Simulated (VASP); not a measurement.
# BaCd2P2 (P-3m1) in VASP: single point with r2SCAN

Aim: the single point of BaCd2P2 with r2SCAN.

All numbers are computed with VASP 6.6.1; they aren't measurements. Logs are shortened: lines on timing, memory, paths and dates and some standing lists are left out, and cuts for length are marked.

**1. The cell of the first run**

The structure is trigonal, space group P-3m1 (No. 164). Conventional cell: a = 4.424 Å, b = 4.424 Å, c = 7.598 Å, α = 90.00°, β = 90.00°, γ = 120.00°. Ba (site symmetry -3m) has 6 P at 3.26 Å and 6 Cd at 3.79 Å and 6 Ba at 4.42 Å within 4.5 Å. Cd (site symmetry 3m) has 4 P at 2.67 to 2.76 Å and 3 Cd at 3.23 Å within 3.5 Å. Within 3.5 Å of P (site symmetry 3m) lie 4 Cd at 2.67 to 2.76 Å and 3 Ba at 3.26 Å.

**2. Single point, r2SCAN**

File POSCAR:

```
BaCd2P2
1.0
    4.4237902416      0.0000000288      0.0000000000
   -2.2118951457      3.8311147159      0.0000000000
    0.0000000000      0.0000000000      7.5976843702
Ba Cd P
1 2 2
Direct
    0.0000000000      0.0000000000      0.0000000000
    0.6666666667      0.3333333333      0.3693778642
    0.3333333333      0.6666666667      0.6306221358
    0.6666666667      0.3333333333      0.7325359634
    0.3333333333      0.6666666667      0.2674640366
```

File INCAR.step1:

```
SYSTEM = BaCd2P2
PREC = Accurate
ENCUT = 520
ISMEAR = -1
SIGMA = 0.01
LREAL = .False.
LASPH = .True.
NELM = 60
NBANDS = 30
GGA = PE
ALGO = Normal
EDIFF = 1E-4
LWAVE = .True.
LCHARG = .False.
```

File INCAR.step2:

```
SYSTEM = BaCd2P2
PREC = Accurate
ENCUT = 520
EDIFF = 1E-7
ISMEAR = -1
SIGMA = 0.01
LREAL = .False.
LASPH = .True.
NELM = 60
ALGO = Normal
ISIF = 2
LWAVE = .False.
LCHARG = .False.
METAGGA = R2SCAN
LMIXTAU = .True.
NBANDS = 30
ISTART = 1
```

File KPOINTS:

```
regular mesh
0
Gamma
  7 7 4
  0 0 0
```

Potentials or basis: VASP PAW PBE potentials, release 64 (Ba_sv, Cd, P).

Run with:

```bash
cat potpaw_PBE.64/Ba_sv/POTCAR potpaw_PBE.64/Cd/POTCAR potpaw_PBE.64/P/POTCAR > POTCAR
cp INCAR.step1 INCAR
mpirun -np 1 vasp_std > vasp.out
cp INCAR.step2 INCAR
mpirun -np 1 vasp_std > vasp.out
```

OUTCAR:

```text
SYSTEM = BaCd2P2
   PREC = Accurate
   ENCUT = 520
   EDIFF = 1E-7
   ISMEAR = -1
   LREAL = .False.
   LASPH = .True.
   NELM = 60
   ISIF = 2
   METAGGA = R2SCAN
   ISTART = 1

 ion  position               nearest neighbor table
   1  0.000  0.000  0.000-   4 3.26   5 3.26   4 3.26   5 3.26   4 3.26   5 3.26   2 3.79   3 3.79
                             3 3.79   2 3.79   2 3.79   3 3.79
   2  0.667  0.333  0.369-   5 2.67   5 2.67   5 2.67   4 2.76   3 3.23   3 3.23   3 3.23   1 3.79
                             1 3.79   1 3.79
   3  0.333  0.667  0.631-   4 2.67   4 2.67   4 2.67   5 2.76   2 3.23   2 3.23   2 3.23   1 3.79
                             1 3.79   1 3.79
   4  0.667  0.333  0.733-   3 2.67   3 2.67   3 2.67   2 2.76   1 3.26   1 3.26   1 3.26
   5  0.333  0.667  0.267-   2 2.67   2 2.67   2 2.67   3 2.76   1 3.26   1 3.26   1 3.26

  LATTYP: Found a hexagonal cell.
 ALAT       =     4.4237902416
 C/A-ratio  =     1.7174603576

  Lattice vectors:

 A1 = (   4.4237902416,   0.0000000288,   0.0000000000)
 A2 = (  -2.2118951457,   3.8311147159,   0.0000000000)
 A3 = (   0.0000000000,   0.0000000000,   7.5976843702)

Analysis of symmetry for initial positions (statically):
=====================================================================
 Subroutine PRICEL returns:
 Original cell was already a primitive cell.

 Routine SETGRP: Setting up the symmetry group for a
 hexagonal supercell.

 Subroutine GETGRP returns: Found 12 space group operations
 (whereof 12 operations were pure point group operations)
 out of a pool of 24 trial point group operations.

The static configuration has the point symmetry D_3d.

Analysis of symmetry for dynamics (positions and initial velocities):
=====================================================================
 Subroutine PRICEL returns:
 Original cell was already a primitive cell.

 Routine SETGRP: Setting up the symmetry group for a
 hexagonal supercell.

 Subroutine GETGRP returns: Found 12 space group operations
 (whereof 12 operations were pure point group operations)
 out of a pool of 24 trial point group operations.

The dynamic configuration has the point symmetry D_3d.

 Subroutine INISYM returns: Found 12 space group operations
 (whereof 12 operations are pure point group operations),
 and found     1 'primitive' translations

----------------------------------------------------------------------------------------

                                     Primitive cell

  volume of cell :     128.7659

  direct lattice vectors                    reciprocal lattice vectors
     4.423790242  0.000000029  0.000000000     0.226050500  0.130510319  0.000000000
    -2.211895146  3.831114716  0.000000000    -0.000000002  0.261020635  0.000000000
     0.000000000  0.000000000  7.597684370     0.000000000  0.000000000  0.131619050

  length of vectors
     4.423790242  4.423790242  7.597684370     0.261020635  0.261020635  0.131619050

  position of ions in fractional coordinates (direct lattice)
     0.000000000  0.000000000  0.000000000
     0.666666667  0.333333333  0.369377864
     0.333333333  0.666666667  0.630622136
     0.666666667  0.333333333  0.732535963
     0.333333333  0.666666667  0.267464037

  ion indices of the primitive-cell ions
   primitive index   ion index
                 1           1
                 2           2
                 3           3
                 4           4
                 5           5

----------------------------------------------------------------------------------------

 KPOINTS: regular mesh

Automatic generation of k-mesh.
 Grid dimensions read from file:
 generate k-points for:    7    7    4

 Generating k-lattice:

  Cartesian coordinates                     Fractional coordinates (reciprocal lattice)
     0.032292929  0.018644331  0.000000000     0.142857143  0.000000000  0.000000000
    -0.000000000  0.037288662  0.000000000     0.000000000  0.142857143  0.000000000
     0.000000000  0.000000000  0.032904763     0.000000000  0.000000000  0.250000000

  Length of vectors
     0.037288662  0.037288662  0.032904763

  Shift w.r.t. Gamma in fractional coordinates (k-lattice)
     0.000000000  0.000000000  0.000000000

 Subroutine IBZKPT returns following result:
 ===========================================

 Found     28 irreducible k-points:

 Following reciprocal coordinates:
            Coordinates               Weight
  0.000000  0.000000  0.000000      1.000000
  0.142857  0.000000  0.000000      6.000000
  0.285714  0.000000  0.000000      6.000000
  0.428571 -0.000000  0.000000      6.000000
  0.142857  0.142857  0.000000      6.000000
  0.285714  0.142857  0.000000     12.000000
[... 16 lines left out ...]
  0.285714  0.000000  0.500000      6.000000
  0.428571 -0.000000  0.500000      6.000000
 [... further k-points ...]
   k-points           NKPTS =     28   k-points in BZ     NKDIM =     28   number of bands    NBANDS=     30
   number of dos      NEDOS =    301   number of ions     NIONS =      5
   total plane-waves  NPLWV =  77760
   dimension x,y,z NGX =    36 NGY =   36 NGZ =   60
   dimension x,y,z NGXF=    72 NGYF=   72 NGZF=  120
   ions per type =               1   2   2
   NGX,Y,Z   is equivalent  to a cutoff of  13.53, 13.53, 13.13 a.u.
   NGXF,Y,Z  is equivalent  to a cutoff of  27.06, 27.06, 26.26 a.u.
 SYSTEM =  BaCd2P2
   PREC   = accura    normal or accurate (medium, high low for compatibility)
   ISTART =      1    job   : 0-new  1-cont  2-samecut
   ICHARG =      0    charge: 1-file 2-atom 10-const
   ISPIN  =      1    spin polarized calculation?
   LNONCOLLINEAR =      F non collinear calculations
   LSORBIT =      F    spin-orbit coupling
   LASPH  =      T    aspherical Exc in radial PAW
   ENCUT  =  520.0 eV  38.22 Ry    6.18 a.u.   8.23  8.23 14.13*2*pi/ulx,y,z
   NELM   =     60;   NELMIN=  2; NELMDL=  0     # of ELM steps
   EDIFF  = 0.1E-06   stopping-criterion for ELM
   LREAL  =      F    real-space projection
   EDIFFG = 0.1E-05   stopping-criterion for IOM
   NSW    =      0    number of steps for IOM
   IBRION =     -1    ionic relax: 0-MD 1-quasi-New 2-CG
   NFREE  =      0    steps in history (QN), initial steepest desc. (CG)
   ISIF   =      2    stress and relaxation
   ISYM   =      2    0-nonsym 1-usesym 2-fastsym
   POTIM  = 0.5000    time-step for ionic-motion
   TEBEG  =    0.0;   TEEND  =   0.0 temperature during run
   PSTRESS=    0.0 pullay stress
   NELECT =      44.0000    total number of electrons
   NUPDOWN=      -1.0000    fix difference up-down
   EMIN   =  10.00;   EMAX   =-10.00  energy-range for DOS
   EFERMI =   0.00;   METHOD = LEGACY
   ISMEAR =    -1;   SIGMA  =   0.01  broadening in eV -4-tet -1-fermi 0-gaus
   EFERMI_NEDOS =   21; number of points for ismear=-14 and -15
   IALGO  =     38    algorithm
   IMIX   =      4    mixing-type and parameters
     AMIX     =   0.40;   BMIX     =  1.00
     AMIX_MAG =   1.60;   BMIX_MAG =  1.00
  volume/ion in A,a.u.               =      25.75       173.79
  Fermi-wavevector in a.u.,A,eV,Ry     =   1.144525  2.162839 17.822792  1.309938
  Thomas-Fermi vector in A             =   2.281217
   LORBIT       =      0    0 simple, 1 ext, 2 COOP (PROOUT), +10 PAW based schemes
   METAGGA = R2SCAN    functional components
   LHFCALC =     F    Hartree Fock is set to
   AEXX    =    0.0000 exact exchange contribution
   IVDW    =     0    specifies the selected vdW correction
   LEPSILON=     F    determine dielectric tensor
   LRPA    =     F    only Hartree local field effects (RPA)
 non-spin polarized calculation
  energy-cutoff  :      520.00
  volume of cell :      128.77
 maximum number of plane-waves:      3496
 NGX is ok and might be reduce to    36
   NGX = 17   NGY = 17   NGZ = 29

 number of electron      44.0000005 magnetization

 Free energy of the ion-electron system (eV)
  ---------------------------------------------------
  ext. energy  EPLUGINS =         0.00000000
  ---------------------------------------------------
  free energy    TOTEN  =       -88.21874657 eV

  energy without entropy =      -88.21874657  energy(sigma->0) =      -88.21874657

 E-fermi :   3.2081     XC(G=0): -10.1211

 val. band max:        2.9641642792   @ k =   0.0000   0.0000   0.0000
 cond. band min:       4.0331953282   @ k =   0.0000   0.0000   0.5000
 fundamental gap:      1.0690310490
 Fermi energy:         3.2080826900

 k-point     1 :       0.0000    0.0000    0.0000
  band No.  band energies     occupation
      1     -25.4137      2.00000
      2     -10.5982      2.00000
      3     -10.0822      2.00000
      4     -10.0822      2.00000
      5      -7.9942      2.00000
      6      -7.3513      2.00000
[... 22 lines left out ...]
     29       6.8377      0.00000
     30       8.1170      0.00000

 k-point     2 :       0.1429    0.0000    0.0000
  band No.  band energies     occupation
      1     -25.4067      2.00000
      2     -10.5478      2.00000
      3     -10.2205      2.00000
      4     -10.1041      2.00000
      5      -7.8461      2.00000
      6      -7.3777      2.00000
[... 22 lines left out ...]
     29       7.0189      0.00000
     30       8.0421      0.00000

 k-point     3 :       0.2857    0.0000    0.0000
  band No.  band energies     occupation
      1     -25.3908      2.00000
      2     -10.5062      2.00000
      3     -10.4099      2.00000
      4     -10.1524      2.00000
      5      -7.5971      2.00000
      6      -7.4210      2.00000
[... 22 lines left out ...]
     29       7.8417      0.00000
     30       8.7267      0.00000

 k-point     4 :       0.4286   -0.0000    0.0000
  band No.  band energies     occupation
      1     -25.3780      2.00000
      2     -10.6856      2.00000
      3     -10.3135      2.00000
      4     -10.1905      2.00000
      5      -7.5886      2.00000
      6      -7.3281      2.00000
[... 616 lines left out ...]
     29       7.4634      0.00000
     30       7.7385      0.00000

 k-point    23 :       0.2857    0.0000    0.5000
  band No.  band energies     occupation
      1     -25.3908      2.00000
      2     -10.5014      2.00000
      3     -10.4194      2.00000
      4     -10.1528      2.00000
      5      -7.5566      2.00000
      6      -7.4423      2.00000
[... 22 lines left out ...]
     29       7.7017      0.00000
     30       8.8415      0.00000

 k-point    24 :       0.4286   -0.0000    0.5000
  band No.  band energies     occupation
      1     -25.3780      2.00000
      2     -10.6754      2.00000
      3     -10.3164      2.00000
      4     -10.1909      2.00000
      5      -7.6125      2.00000
      6      -7.3529      2.00000
[... 22 lines left out ...]
     29       8.6324      0.00000
     30       9.7370      0.00000

 [... further k-points ...]
[... 5 lines left out ...]
  --------------------------------------------------------------------------------------
  -------------------------------------------------------------------------------------
  Total        0.3661635      0.3661635      0.4008613      0.0000000      0.0000000     -0.0000000
  in kB        4.5560101      4.5560101      4.9877393      0.0000000      0.0000000     -0.0000000
  external PRESSURE =       4.6999198 kB  Pullay stress =       0.0000000 kB

 VOLUME and BASIS-vectors are now :
 -----------------------------------------------------------------------------
  energy-cutoff  :      520.00
  volume of cell :      128.77
      direct lattice vectors                 reciprocal lattice vectors
     4.423790242  0.000000029  0.000000000     0.226050500  0.130510319  0.000000000
    -2.211895146  3.831114716  0.000000000    -0.000000002  0.261020635  0.000000000
     0.000000000  0.000000000  7.597684370     0.000000000  0.000000000  0.131619050

 POSITION                                       TOTAL-FORCE (eV/Angst)
 -----------------------------------------------------------------------------------
      0.00000      0.00000      0.00000         0.000000      0.000000      0.000000
      2.21190      1.27704      2.80642         0.000000     -0.000000     -0.002529
     -0.00000      2.55408      4.79127        -0.000000      0.000000      0.002529
      2.21190      1.27704      5.56558         0.000000     -0.000000     -0.035002
     -0.00000      2.55408      2.03211        -0.000000      0.000000      0.035002
 -----------------------------------------------------------------------------------
    total drift:                                0.000000     -0.000000     -0.000000

  FREE ENERGIE OF THE ION-ELECTRON SYSTEM (eV)
  ---------------------------------------------------
  free  energy   TOTEN  =       -88.2187465698 eV

  energy  without entropy=      -88.2187465698  energy(sigma->0) =      -88.21874657
```

It took 11 min on 1 thread of Intel Xeon Platinum 8259CL at 2.50GHz (Skylake/Cascade Lake), shared host; peak memory 0.36 GiB.

Results:

| Quantity | Value |
| --- | --- |
| Free energy | -88.2187 eV |
| Pressure | 0.5 GPa |
| Largest force | 0.035 eV/Å |
| Band gap on the k mesh | 1.07 eV (least direct gap 1.17 eV) |

Forces on the atoms (eV/Å):
```
Ba   0.000  0.000  0.000
Cd   0.000  0.000 -0.003
Cd   0.000  0.000  0.003
P    0.000  0.000 -0.035
P    0.000  0.000  0.035
```

Caveat: the PAW data sets were made with another functional, which shifts forces and pressure a little; spin-orbit coupling is left out, which moves the levels of the heavy elements. A k mesh can miss the band edges.
